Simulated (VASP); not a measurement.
# Ra: which input changes matter, part 3 of 3

Aim: change the input of a sound run on Ra piece by piece and see what each change does. All runs use PBE. The start is a cell from a database of measured crystal structures.

VASP 6.6.1; PBE; plane waves and PAW (Ra_sv).

Still holding for the runs below: The k-mesh is coarse for a metal.

So far. Step 8 (Self-consistent run (PBE), changed input, try 2): The run ends at a pressure of 0.20 GPa.

## (9) Full relaxation (PBE)

Properties are meant for the cell that this level of theory prefers, so cell and atoms are relaxed first (ISIF = 3) until forces and stress are small; EDIFFG sets the threshold.

INCAR

```
SYSTEM = Ra
PREC = Accurate
ENCUT = 400
EDIFF = 1E-06
NELM = 100
ISMEAR = -1
SIGMA = 0.05
LREAL = .FALSE.
ALGO = Normal
GGA = PE
NBANDS = 11
LORBIT = 11
LWAVE = .FALSE.
LCHARG = .FALSE.
KPAR = 2
IBRION = 2
NSW = 60
ISIF = 3
EDIFFG = -0.01
```

POSCAR

```
Ra
1.0
   -2.5740000000      2.5740000000      2.5740000000
    2.5740000000     -2.5740000000      2.5740000000
    2.5740000000      2.5740000000     -2.5740000000
Ra
1
Direct
    0.0000000000      0.0000000000      0.0000000000
```

KPOINTS

```
Automatic mesh
0
Gamma
5 5 5
0 0 0
```

PAW data sets: Ra_sv (PBE family, release 64).

The run is started by

```console
$ mpirun -np 2 vasp_std
```

Log:

```text
[... set-up lines as in an earlier step ...]
 entering main loop
       N       E                     dE             d eps       ncg     rms          rms(c)
[... 11 cycles as in an earlier step ...]
   1 F= -.13377943E+01 E0= -.13312093E+01  d E =-.133779E+01
 curvature:   0.00 expect dE= 0.000E+00 dE for cont linesearch  0.000E+00
 trial: gam= 0.00000 g(F)=  0.447E-63 g(S)=  0.108E-02 ort = 0.000E+00 (trialstep = 0.100E+01)
 search vector abs. value=  0.108E-02
 bond charge predicted
       N       E                     dE             d eps       ncg     rms          rms(c)
DAV:   1    -0.134715711798E+01   -0.93624E-02   -0.18213E-01   241   0.235E+00    0.787E-01
DAV:   2    -0.134131860950E+01    0.58385E-02   -0.11919E-02   311   0.623E-01    0.251E-01
DAV:   3    -0.133869624338E+01    0.26224E-02   -0.61626E-03   288   0.398E-01    0.339E-01
DAV:   4    -0.133877635828E+01   -0.80115E-04   -0.45133E-04   344   0.108E-01    0.167E-01
DAV:   5    -0.133866878774E+01    0.10757E-03   -0.48271E-04   368   0.963E-02    0.917E-03
DAV:   6    -0.133866864219E+01    0.14555E-06   -0.62602E-06   245   0.172E-02
   2 F= -.13386686E+01 E0= -.13321666E+01  d E =-.874347E-03
[...]
3 F= -.13390155E+01 E0= -.13326235E+01  d E =-.122116E-02
[...]
4 F= -.13391292E+01 E0= -.13330607E+01  d E =-.133492E-02
 curvature:  -1.15 expect dE=-0.382E-04 dE for cont linesearch -0.382E-04
 ZBRENT: bracketing found
 ZBRENT: interpolating
 opt :   2.5361  next Energy=    -1.339174 (dE=-0.138E-02)
 bond charge predicted
       N       E                     dE             d eps       ncg     rms          rms(c)
DAV:   1    -0.134106281387E+01   -0.19334E-02   -0.40644E-02   241   0.111E+00    0.339E-01
DAV:   2    -0.133976003063E+01    0.13028E-02   -0.26574E-03   308   0.293E-01    0.115E-01
DAV:   3    -0.133917558583E+01    0.58444E-03   -0.14443E-03   280   0.192E-01    0.152E-01
DAV:   4    -0.133919431533E+01   -0.18729E-04   -0.10496E-04   327   0.526E-02    0.872E-02
DAV:   5    -0.133917777569E+01    0.16540E-04   -0.81380E-05   376   0.391E-02    0.305E-03
DAV:   6    -0.133917800605E+01   -0.23037E-06   -0.12149E-06   195   0.705E-03
   5 F= -.13391780E+01 E0= -.13329809E+01  d E =-.138371E-02
 curvature:  -1.35 expect dE=-0.397E-07 dE for cont linesearch -0.397E-07
 trial: gam= 0.00000 g(F)=  0.550E-63 g(S)=  0.293E-07 ort =-0.561E-05 (trialstep = 0.131E+01)
 search vector abs. value=  0.294E-07
 reached required accuracy - stopping structural energy minimisation
```

Elapsed: 8.8 s, on 2 MPI ranks of Intel Xeon Platinum 8488C (Sapphire Rapids), shared host; peak memory 0.32 GiB; 16 s of CPU time.

Parts of OUTCAR (step 9):

```text
   NELECT =      10.0000    total number of electrons

 E-fermi :   2.8178

 k-point     1 :       0.0000    0.0000    0.0000
  band No.  band energies     occupation
      1     -28.2295      2.00000
      2      -9.7022      2.00000
      3      -9.7022      2.00000
      4      -9.7022      2.00000
      5      -0.4371      2.00000
      6       4.7890      0.00000
      7       4.7890      0.00000
      8       4.7890      0.00000
      9       6.2660      0.00000
     10       6.2660      0.00000
    ...

  Total       -0.0004500     -0.0004500     -0.0004500      0.0000000      0.0000000     -0.0000000
  in kB       -0.0102410     -0.0102410     -0.0102410      0.0000000      0.0000000     -0.0000000
  external PRESSURE =      -0.0102410 kB  Pullay stress =       0.0000000 kB

 POSITION                                       TOTAL-FORCE (eV/Angst)
 -----------------------------------------------------------------------------------
      0.00000      0.00000      0.00000        -0.000000     -0.000000     -0.000000
 -----------------------------------------------------------------------------------
    total drift:                                0.000000     -0.000000      0.000000

  FREE ENERGIE OF THE ION-ELECTRON SYSTEM (eV)
  ---------------------------------------------------
  free  energy   TOTEN  =        -1.3391780061 eV

  energy  without entropy=       -1.3267837179  energy(sigma->0) =       -1.33298086

 reached required accuracy - stopping structural energy minimisation

[... 7 parts as in an earlier step ...]

[... 10 further parts left out ...]
```

CONTCAR:

```
Ra
   1.00000000000000
    -2.6011455873605875    2.6011455873605875    2.6011455873605875
     2.6011455873605875   -2.6011455873605875    2.6011455873605875
     2.6011455873605875    2.6011455873605875   -2.6011455873605875
  Ra
     1
Direct
     0.0000000000000000    0.0000000000000000    0.0000000000000000
```

The run keeps the 48 symmetry operations of its start, so it cannot find a distortion of lower symmetry.

The steps of the relaxation:

```csv
step,energy less that of the first step (eV),largest force (eV/Å),pressure (GPa),volume (Å³)
1,0.0000,0.0000,0.20,68.22
2,-0.0009,0.0000,0.11,69.07
3,-0.0012,0.0000,0.06,69.65
4,-0.0013,0.0000,-0.03,70.81
5,-0.0014,0.0000,0.00,70.40
```

```csv
"conventional cell, symmetrised",before,after,change
a (Å),5.148,5.202,+1.1 %
b (Å),5.148,5.202,+1.1 %
c (Å),5.148,5.202,+1.1 %
volume (Å³/atom),68.22,70.40,+3.2 %
```

The relaxed structure:

```xyz
1
Lattice="-2.6011 2.6011 2.6011 2.6011 -2.6011 2.6011 2.6011 2.6011 -2.6011" Properties=species:S:1:pos:R:3 pbc="T T T"
Ra    0.0000    0.0000    0.0000
```

This step gave:

```yaml
bands: 11
free_energy_toten: -1.339 eV
energy_at_zero_smearing: -1.333 eV
fermi_energy: 2.818 eV
pressure: -0.001024 GPa
scf_cycles_over_all_ionic_steps: 38
```

It ends with forces that vanish by symmetry and a pressure of 0.00 GPa.

## (10) The runs together

| changed | job | ended | energy (meV/atom) | pressure (GPa) |
| --- | --- | --- | --- | --- |
| LASPH = False (the default) | single point | converged | +0.00 | -0.00 |
| cell typed in bohr | single point | converged | - | - |
| ISMEAR = 2, SIGMA = 0.2 | single point | converged | +0.58 | +0.00 |
| BMIX = 3.0, ISYM = 3, ISMEAR = 1, SIGMA = 0.02 | relaxation | crashed | - | - |
| IMIX = 1, AMIX = 2.0, BMIX = 0.0001 | relaxation | crashed | - | - |
| NBANDS = 9 | single point | converged | +0.00 | -0.00 |

## (11) Results

```yaml
lasph_false_the_default_single_point: converged, +0.00 meV/atom
cell_typed_in_bohr_single_point: converged
ismear_2_sigma_0p2_single_point: converged, +0.58 meV/atom
bmix_3p0_isym_3_ismear_1_sigma_0p02_relaxation: crashed
imix_1_amix_2p0_bmix_0p0001_relaxation: crashed
nbands_9_single_point: converged, +0.00 meV/atom
```

In words: Changes that show themselves, by a stop, a warning or no convergence: BMIX = 3.0, ISYM = 3, ISMEAR = 1, SIGMA = 0.02; IMIX = 1, AMIX = 2.0, BMIX = 0.0001 (where several settings stand together, the step names the one at fault, if it is known). Changes that converge quietly but describe another system or model: cell typed in bohr. These are the ones to fear, since the run ends as usual. Changes with no effect beyond 1 meV an atom and 0.1 GPa here: ISMEAR = 2, SIGMA = 0.2; NBANDS = 9. Differences of single points are from the reference run, and of volumes from the sound relaxation. The k-sampling is coarse for a metal, so the Fermi level, pressures and the shape of the cell carry errors.

[Lines on the potential files, build, host, timing and source positions are cut from VASP's logs without a mark.]

[Logs are printed without paths, hosts, clocks, repeated set-up lines and the standing remarks that a program may print on its own settings, such as how far it seeks lower states.]

[Hosts, paths, dates, database ids (printed as entryN), source tags and the programs' standing remarks are cut or masked in the printed files.]

[A measured line is paired with the nearest computed mode of its activity, which favours agreement.]

[In band tables of VASP the shares of atoms and orbitals are scaled to a sum of 1 inside the atoms' spheres.]
